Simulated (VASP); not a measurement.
# TaCuN2 (R-3m) in VASP: notebook

TaCuN2 is run at these levels: PBEsol; tasks: single point.

All numbers are computed with VASP 6.6.1; they aren't measurements. Logs are shortened: lines on timing, memory, paths and dates and some standing lists are left out, and cuts for length are marked.

## Step 1: The cell of the first run

The structure is trigonal, space group R-3m (No. 166). Conventional cell: a = 3.122 Å, b = 3.122 Å, c = 17.343 Å, α = 90.00°, β = 90.00°, γ = 120.00°. Within 2.8 Å of Ta (site symmetry -3m) lie 6 N at 2.09 Å. Within 2.4 Å of Cu (site symmetry -3m) lie 2 N at 1.83 Å. Within 2.4 Å of N (site symmetry 3m) lie 1 Cu at 1.83 Å and 3 Ta at 2.09 Å.

## Step 2: Single point, PBEsol

Input file INCAR:

```
SYSTEM = TaCuN2
PREC = Accurate
ENCUT = 520
EDIFF = 1E-6
ISMEAR = 0
SIGMA = 0.02
LREAL = .False.
LASPH = .True.
NELM = 80
ALGO = Normal
ISIF = 2
LWAVE = .False.
LCHARG = .False.
GGA = PS
NBANDS = 60
```

Input file KPOINTS:

```
Automatic mesh
0
Gamma
  12 12 2
  0 0 0
```

Input file POSCAR:

```
TaCuN2
1.0
    3.1215446981      0.0000000000      0.0000000000
   -1.5607723490      2.7033370076      0.0000000000
    0.0000000000      0.0000000000     17.3425287660
Ta Cu N
3 3 6
Direct
    0.6666666667      0.3333333333      0.8333333333
    0.3333333333      0.6666666667      0.1666666667
    0.0000000000      0.0000000000      0.5000000000
    0.0000000000      0.0000000000      0.0000000000
    0.6666666667      0.3333333333      0.3333333333
    0.3333333333      0.6666666667      0.6666666667
    0.3333333333      0.6666666667      0.7722347500
    0.0000000000      0.0000000000      0.8944319167
    0.0000000000      0.0000000000      0.1055680833
    0.6666666667      0.3333333333      0.2277652500
    0.6666666667      0.3333333333      0.4389014166
    0.3333333333      0.6666666667      0.5610985834
```

Potentials or basis: VASP PAW PBE potentials, release 64 (Ta_pv, Cu, N).

Started as:

```sh
$ cat potpaw_PBE.64/Ta_pv/POTCAR potpaw_PBE.64/Cu/POTCAR potpaw_PBE.64/N/POTCAR > POTCAR
$ mpirun -np 1 vasp_std > vasp.out
```

OUTCAR:

```text
SYSTEM = TaCuN2
   PREC = Accurate
   ENCUT = 520
   EDIFF = 1E-6
   ISMEAR = 0
   LREAL = .False.
   LASPH = .True.
   NELM = 80
   ISIF = 2
   GGA = PS

 ion  position               nearest neighbor table
   1  0.667  0.333  0.833-   7 2.09   7 2.09   7 2.09   8 2.09   8 2.09   8 2.09
   2  0.333  0.667  0.167-  10 2.09  10 2.09  10 2.09   9 2.09   9 2.09   9 2.09
   3  0.000  0.000  0.500-  11 2.09  12 2.09  12 2.09  11 2.09  11 2.09  12 2.09
   4  0.000  0.000  0.000-   8 1.83   9 1.83
   5  0.667  0.333  0.333-  10 1.83  11 1.83
   6  0.333  0.667  0.667-   7 1.83  12 1.83
   7  0.333  0.667  0.772-   6 1.83   1 2.09   1 2.09   1 2.09
   8  0.000  0.000  0.894-   4 1.83   1 2.09   1 2.09   1 2.09
   9  0.000  0.000  0.106-   4 1.83   2 2.09   2 2.09   2 2.09
  10  0.667  0.333  0.228-   5 1.83   2 2.09   2 2.09   2 2.09
  11  0.667  0.333  0.439-   5 1.83   3 2.09   3 2.09   3 2.09
  12  0.333  0.667  0.561-   6 1.83   3 2.09   3 2.09   3 2.09

  LATTYP: Found a hexagonal cell.
 ALAT       =     3.1215446981
 C/A-ratio  =     5.5557521815

  Lattice vectors:

 A1 = (   3.1215446981,   0.0000000000,   0.0000000000)
 A2 = (  -1.5607723490,   2.7033370076,   0.0000000000)
 A3 = (   0.0000000000,   0.0000000000,  17.3425287660)

Analysis of symmetry for initial positions (statically):
=====================================================================
 Subroutine PRICEL returns following result:

  LATTYP: Found a trigonal (rhomboedric) cell.
 ALAT       =     6.0552587617
 COS(alpha) =     0.8671248685

  Lattice vectors:

 A1 = (   1.5607723493,  -0.9011123360,  -5.7808429232)
 A2 = (  -1.5607723497,  -0.9011123355,  -5.7808429197)
 A3 = (   0.0000000003,   1.8022246716,  -5.7808429232)

   3 primitive cells build up your supercell.

 Routine SETGRP: Setting up the symmetry group for a
 hexagonal supercell.

 Subroutine GETGRP returns: Found 12 space group operations
 (whereof 12 operations were pure point group operations)
 out of a pool of 24 trial point group operations.

The static configuration has the point symmetry D_3d.

Analysis of symmetry for dynamics (positions and initial velocities):
=====================================================================
 Subroutine PRICEL returns following result:

  LATTYP: Found a trigonal (rhomboedric) cell.
 ALAT       =     6.0552587617
 COS(alpha) =     0.8671248685

  Lattice vectors:

 A1 = (   1.5607723493,  -0.9011123360,  -5.7808429232)
 A2 = (  -1.5607723497,  -0.9011123355,  -5.7808429197)
 A3 = (   0.0000000003,   1.8022246716,  -5.7808429232)

   3 primitive cells build up your supercell.

 Routine SETGRP: Setting up the symmetry group for a
 hexagonal supercell.

 Subroutine GETGRP returns: Found 12 space group operations
 (whereof 12 operations were pure point group operations)
 out of a pool of 24 trial point group operations.

The dynamic configuration has the point symmetry D_3d.

 Subroutine INISYM returns: Found 12 space group operations
 (whereof 12 operations are pure point group operations),
 and found     3 'primitive' translations

----------------------------------------------------------------------------------------

                                     Primitive cell

  volume of cell :      48.7821

  direct lattice vectors                    reciprocal lattice vectors
     1.560772349 -0.901112336 -5.780842923     0.320354214 -0.184956592 -0.057661718
    -1.560772350 -0.901112336 -5.780842920    -0.320354215 -0.184956592 -0.057661718
     0.000000000  1.802224672 -5.780842923    -0.000000000  0.369913184 -0.057661718

  length of vectors
     6.055258762  6.055258758  6.055258762     0.374380338  0.374380338  0.374380338

  position of ions in fractional coordinates (direct lattice)
     0.500000000  0.500000000  0.500000000
     0.000000000  0.000000000  0.000000000
     0.894431916  0.894431917  0.894431917
     0.105568083  0.105568083  0.105568083

  ion indices of the primitive-cell ions
   primitive index   ion index
                 1           1
                 2           4
                 3          11
                 4          10

----------------------------------------------------------------------------------------

 KPOINTS: Automatic mesh

Automatic generation of k-mesh.
 Grid dimensions read from file:
 generate k-points for:   12   12    2

 Generating k-lattice:

  Cartesian coordinates                     Fractional coordinates (reciprocal lattice)
     0.026696185  0.015413049  0.000000000     0.083333333  0.000000000  0.000000000
     0.000000000  0.030826099  0.000000000     0.000000000  0.083333333  0.000000000
     0.000000000  0.000000000  0.028830859     0.000000000  0.000000000  0.500000000

  Length of vectors
     0.030826099  0.030826099  0.028830859

  Shift w.r.t. Gamma in fractional coordinates (k-lattice)
     0.000000000  0.000000000  0.000000000

 Subroutine IBZKPT returns following result:
 ===========================================

 Found     38 irreducible k-points:

 Following reciprocal coordinates:
            Coordinates               Weight
  0.000000  0.000000  0.000000      1.000000
  0.083333  0.000000  0.000000      6.000000
  0.166667  0.000000  0.000000      6.000000
  0.250000  0.000000  0.000000      6.000000
  0.333333  0.000000  0.000000      6.000000
  0.416667  0.000000  0.000000      6.000000
[... 16 lines left out ...]
  0.250000  0.000000  0.500000      6.000000
  0.333333  0.000000  0.500000      6.000000
 [... further k-points ...]
   k-points           NKPTS =     38   k-points in BZ     NKDIM =     38   number of bands    NBANDS=     60
   number of dos      NEDOS =    301   number of ions     NIONS =     12
   total plane-waves  NPLWV =  80640
   dimension x,y,z NGX =    24 NGY =   24 NGZ =  140
   dimension x,y,z NGXF=    48 NGYF=   48 NGZF=  280
   ions per type =               3   3   6
   NGX,Y,Z   is equivalent  to a cutoff of  12.78, 12.78, 13.42 a.u.
   NGXF,Y,Z  is equivalent  to a cutoff of  25.56, 25.56, 26.84 a.u.
 SYSTEM =  TaCuN2
   PREC   = accura    normal or accurate (medium, high low for compatibility)
   ISTART =      0    job   : 0-new  1-cont  2-samecut
   ICHARG =      2    charge: 1-file 2-atom 10-const
   ISPIN  =      1    spin polarized calculation?
   LNONCOLLINEAR =      F non collinear calculations
   LSORBIT =      F    spin-orbit coupling
   LASPH  =      T    aspherical Exc in radial PAW
   ENCUT  =  520.0 eV  38.22 Ry    6.18 a.u.   5.80  5.80 32.25*2*pi/ulx,y,z
   NELM   =     80;   NELMIN=  2; NELMDL= -5     # of ELM steps
   EDIFF  = 0.1E-05   stopping-criterion for ELM
   LREAL  =      F    real-space projection
   EDIFFG = 0.1E-04   stopping-criterion for IOM
   NSW    =      0    number of steps for IOM
   IBRION =     -1    ionic relax: 0-MD 1-quasi-New 2-CG
   NFREE  =      0    steps in history (QN), initial steepest desc. (CG)
   ISIF   =      2    stress and relaxation
   ISYM   =      2    0-nonsym 1-usesym 2-fastsym
   POTIM  = 0.5000    time-step for ionic-motion
   TEBEG  =    0.0;   TEEND  =   0.0 temperature during run
   PSTRESS=    0.0 pullay stress
   NELECT =      96.0000    total number of electrons
   NUPDOWN=      -1.0000    fix difference up-down
   EMIN   =  10.00;   EMAX   =-10.00  energy-range for DOS
   EFERMI =   0.00;   METHOD = LEGACY
   ISMEAR =     0;   SIGMA  =   0.02  broadening in eV -4-tet -1-fermi 0-gaus
   EFERMI_NEDOS =   21; number of points for ismear=-14 and -15
   IALGO  =     38    algorithm
   IMIX   =      4    mixing-type and parameters
     AMIX     =   0.40;   BMIX     =  1.00
     AMIX_MAG =   1.60;   BMIX_MAG =  1.00
  volume/ion in A,a.u.               =      12.20        82.30
  Fermi-wavevector in a.u.,A,eV,Ry     =   1.422453  2.688046 27.529645  2.023372
  Thomas-Fermi vector in A             =   2.543155
   LORBIT       =      0    0 simple, 1 ext, 2 COOP (PROOUT), +10 PAW based schemes
   GGA     = PS    functional components
   LHFCALC =     F    Hartree Fock is set to
   AEXX    =    0.0000 exact exchange contribution
   IVDW    =     0    specifies the selected vdW correction
   LEPSILON=     F    determine dielectric tensor
   LRPA    =     F    only Hartree local field effects (RPA)
 non-spin polarized calculation
 Gauss-broadening in eV      SIGMA  =   0.02
  energy-cutoff  :      520.00
  volume of cell :      146.35
 maximum number of plane-waves:      3972
 NGX is ok and might be reduce to    24
   NGX = 11   NGY = 11   NGZ = 65

 number of electron      95.9999954 magnetization

 Free energy of the ion-electron system (eV)
  ---------------------------------------------------
  ext. energy  EPLUGINS =         0.00000000
  ---------------------------------------------------
  free energy    TOTEN  =      -109.45666397 eV

  energy without entropy =     -109.45666397  energy(sigma->0) =     -109.45666397

 E-fermi :   5.3068     XC(G=0): -11.8346

 val. band max:        5.1878808875   @ k =   0.0000   0.0000   0.5000
 cond. band min:       5.5612662725   @ k =   0.5000   0.0000   0.5000
 fundamental gap:      0.3733853849
 Fermi energy:         5.3067793957

 k-point     1 :       0.0000    0.0000    0.0000
  band No.  band energies     occupation
      1     -30.2215      2.00000
      2     -30.2215      2.00000
      3     -30.2211      2.00000
      4     -29.8868      2.00000
      5     -29.8868      2.00000
      6     -29.8868      2.00000
[... 52 lines left out ...]
     59       9.5782      0.00000
     60       9.5782      0.00000

 k-point     2 :       0.0833    0.0000    0.0000
  band No.  band energies     occupation
      1     -30.2133      2.00000
      2     -30.2133      2.00000
      3     -30.2130      2.00000
      4     -29.9335      2.00000
      5     -29.9335      2.00000
      6     -29.9335      2.00000
[... 1383 lines left out ...]
      4     -30.1278      2.00000
      5     -30.1277      2.00000
      6     -30.1277      2.00000
[... 52 lines left out ...]
     59       9.2546      0.00000
     60       9.5576      0.00000

 [... further k-points ...]

------------------------ aborting loop because EDIFF is reached ----------------------------------------

  FORCE on cell =-STRESS in cart. coord.  units (eV):
  Direction    XX          YY          ZZ          XY          YZ          ZX
  --------------------------------------------------------------------------------------
  -------------------------------------------------------------------------------------
  Total        0.4747782      0.4747782      0.9788770      0.0000000      0.0000000     -0.0000000
  in kB        5.1977951      5.1977951     10.7165882      0.0000000      0.0000000     -0.0000000
  external PRESSURE =       7.0373928 kB  Pullay stress =       0.0000000 kB

 VOLUME and BASIS-vectors are now :
 -----------------------------------------------------------------------------
  energy-cutoff  :      520.00
  volume of cell :      146.35
      direct lattice vectors                 reciprocal lattice vectors
     3.121544698  0.000000000  0.000000000     0.320354215  0.184956592  0.000000000
    -1.560772349  2.703337008  0.000000000     0.000000000  0.369913184  0.000000000
     0.000000000  0.000000000 17.342528766     0.000000000  0.000000000  0.057661718

 POSITION                                       TOTAL-FORCE (eV/Angst)
 -----------------------------------------------------------------------------------
      1.56077      0.90111     14.45211         0.000000     -0.000000     -0.000000
     -0.00000      1.80222      2.89042        -0.000000     -0.000000     -0.000000
      0.00000      0.00000      8.67126        -0.000000     -0.000000     -0.000000
      0.00000      0.00000      0.00000        -0.000000     -0.000000     -0.000000
      1.56077      0.90111      5.78084        -0.000000     -0.000000     -0.000000
     -0.00000      1.80222     11.56169        -0.000000     -0.000000     -0.000000
     -0.00000      1.80222     13.39250         0.000000      0.000000     -0.013474
      0.00000      0.00000     15.51171        -0.000000      0.000000      0.013474
      0.00000      0.00000      1.83082         0.000000     -0.000000     -0.013474
      1.56077      0.90111      3.95003        -0.000000     -0.000000      0.013474
      1.56077      0.90111      7.61166         0.000000      0.000000     -0.013474
     -0.00000      1.80222      9.73087         0.000000      0.000000      0.013474
 -----------------------------------------------------------------------------------
    total drift:                                0.000000      0.000000      0.000000

  FREE ENERGIE OF THE ION-ELECTRON SYSTEM (eV)
  ---------------------------------------------------
  free  energy   TOTEN  =      -109.4566639698 eV

  energy  without entropy=     -109.4566639698  energy(sigma->0) =     -109.45666397
```

Wall time 13 min (1 thread of Intel Xeon Platinum 8259CL at 2.50GHz (Skylake/Cascade Lake), shared host); peak memory 0.43 GiB.

Results:

```yaml
Free_energy: -109.4567 eV
Pressure: 0.7 GPa
Largest_force: 0.013 eV/Å
Band_gap_on_the_k_mesh: 0.37 eV
```

Forces on the atoms (eV/Å):
```
Ta   0.000  0.000  0.000
Ta   0.000  0.000  0.000
Ta   0.000  0.000  0.000
Cu   0.000  0.000  0.000
Cu   0.000  0.000  0.000
Cu   0.000  0.000  0.000
N    0.000  0.000 -0.013
N    0.000  0.000  0.013
N    0.000  0.000 -0.013
N    0.000  0.000  0.013
N    0.000  0.000 -0.013
N    0.000  0.000  0.013
```

Stress tensor (GPa, compression positive):
```
0.52 0.00 0.00
0.00 0.52 0.00
0.00 0.00 1.07
```

Caveat: the PAW data sets were made with another functional, which shifts forces and pressure a little; spin-orbit coupling is left out, which moves the levels of the heavy elements. A k mesh can miss the band edges.

## Step 3: Single point, PBEsol (biaxial strain in the a-b plane: +3.0 %)

Input file INCAR:

```
SYSTEM = TaCuN2
  ALGO = Normal
  EDIFF = 1E-6
  ENCUT = 520
  GGA = PS
  ISIF = 2
  ISMEAR = 0
  LASPH = .True.
  LCHARG = .True.
  LELF = .True.
  LREAL = .False.
  LVHAR = .True.
  LWAVE = .False.
  NBANDS = 60
  NELM = 80
  PREC = Accurate
  SIGMA = 0.02
```

Input file KPOINTS:

```
k-points
0
Gamma
  12 12 2
  0 0 0
```

Input file POSCAR:

```
TaCuN2
1.0
    3.2151910390      0.0000000000      0.0000000000
   -1.6075955195      2.7844371178      0.0000000000
    0.0000000000      0.0000000000     17.0303632482
Ta Cu N
3 3 6
Direct
    0.6666666667      0.3333333333      0.8333333333
    0.3333333333      0.6666666667      0.1666666667
    0.0000000000      0.0000000000      0.5000000000
    0.0000000000      0.0000000000      0.0000000000
    0.6666666667      0.3333333333      0.3333333333
    0.3333333333      0.6666666667      0.6666666667
    0.3333333333      0.6666666667      0.7732750238
    0.0000000000      0.0000000000      0.8933916429
    0.0000000000      0.0000000000      0.1066083571
    0.6666666667      0.3333333333      0.2267249762
    0.6666666667      0.3333333333      0.4399416905
    0.3333333333      0.6666666667      0.5600583095
```

Potentials or basis: VASP PAW PBE potentials, release 64 (Ta_pv, Cu, N).

Started as:

```sh
$ cat potpaw_PBE.64/Ta_pv/POTCAR potpaw_PBE.64/Cu/POTCAR potpaw_PBE.64/N/POTCAR > POTCAR
$ mpirun -np 1 vasp_std > vasp.out
```

It took 6.2 min on 1 thread of Intel Xeon Platinum 8488C (Sapphire Rapids), shared host; peak memory 0.44 GiB.

It converged, with:

```yaml
Free_energy: -109.1500 eV
Pressure: -6.4 GPa
Largest_force: 0.304 eV/Å
Band_gap_on_the_k_mesh: 0.46 eV
```

Forces in eV/Å, atoms in the order of the input:
```
Ta   0.000  0.000  0.000
Ta   0.000  0.000  0.000
Ta   0.000  0.000  0.000
Cu   0.000  0.000  0.000
Cu   0.000  0.000  0.000
Cu   0.000  0.000  0.000
N    0.000  0.000  0.304
N    0.000  0.000 -0.304
N    0.000  0.000  0.304
N    0.000  0.000 -0.304
N    0.000  0.000  0.304
N    0.000  0.000 -0.304
```

Stress tensor (GPa, compression positive):
```
-10.90   0.00   0.00
  0.00 -10.90   0.00
  0.00   0.00   2.47
```

Levels at points of the mesh, in eV from the valence-band top:
```
           k point  band 44  band 45  band 46  band 47  band 48  band 49  band 50  band 51  band 52  band 53
(0.00, 0.00, 0.00)    -1.18    -0.22    -0.22    -0.22    -0.22     0.97     0.97     0.97     0.97     1.02
(0.50, 0.00, 0.00)    -0.97    -0.86    -0.86    -0.75    -0.75     0.70     0.70     1.25     2.59     2.59
(0.00, 0.00, 0.50)    -0.75    -0.75    -0.75     0.00     0.00     0.94     0.94     1.00     1.00     1.00
(0.50, 0.00, 0.50)    -1.02    -0.96    -0.96    -0.70    -0.45     0.46     1.07     1.07     2.58     2.63
```

Caveat: the cell differs from its parent crystal (biaxial strain in the a-b plane: +3.0 %); the stress differs along the axes, from -11 to 2 GPa; the PAW data sets were made with another functional, which shifts forces and pressure a little; spin-orbit coupling is left out, which moves the levels of the heavy elements. A k mesh can miss the band edges.

(Continued in part 2 of 2.)
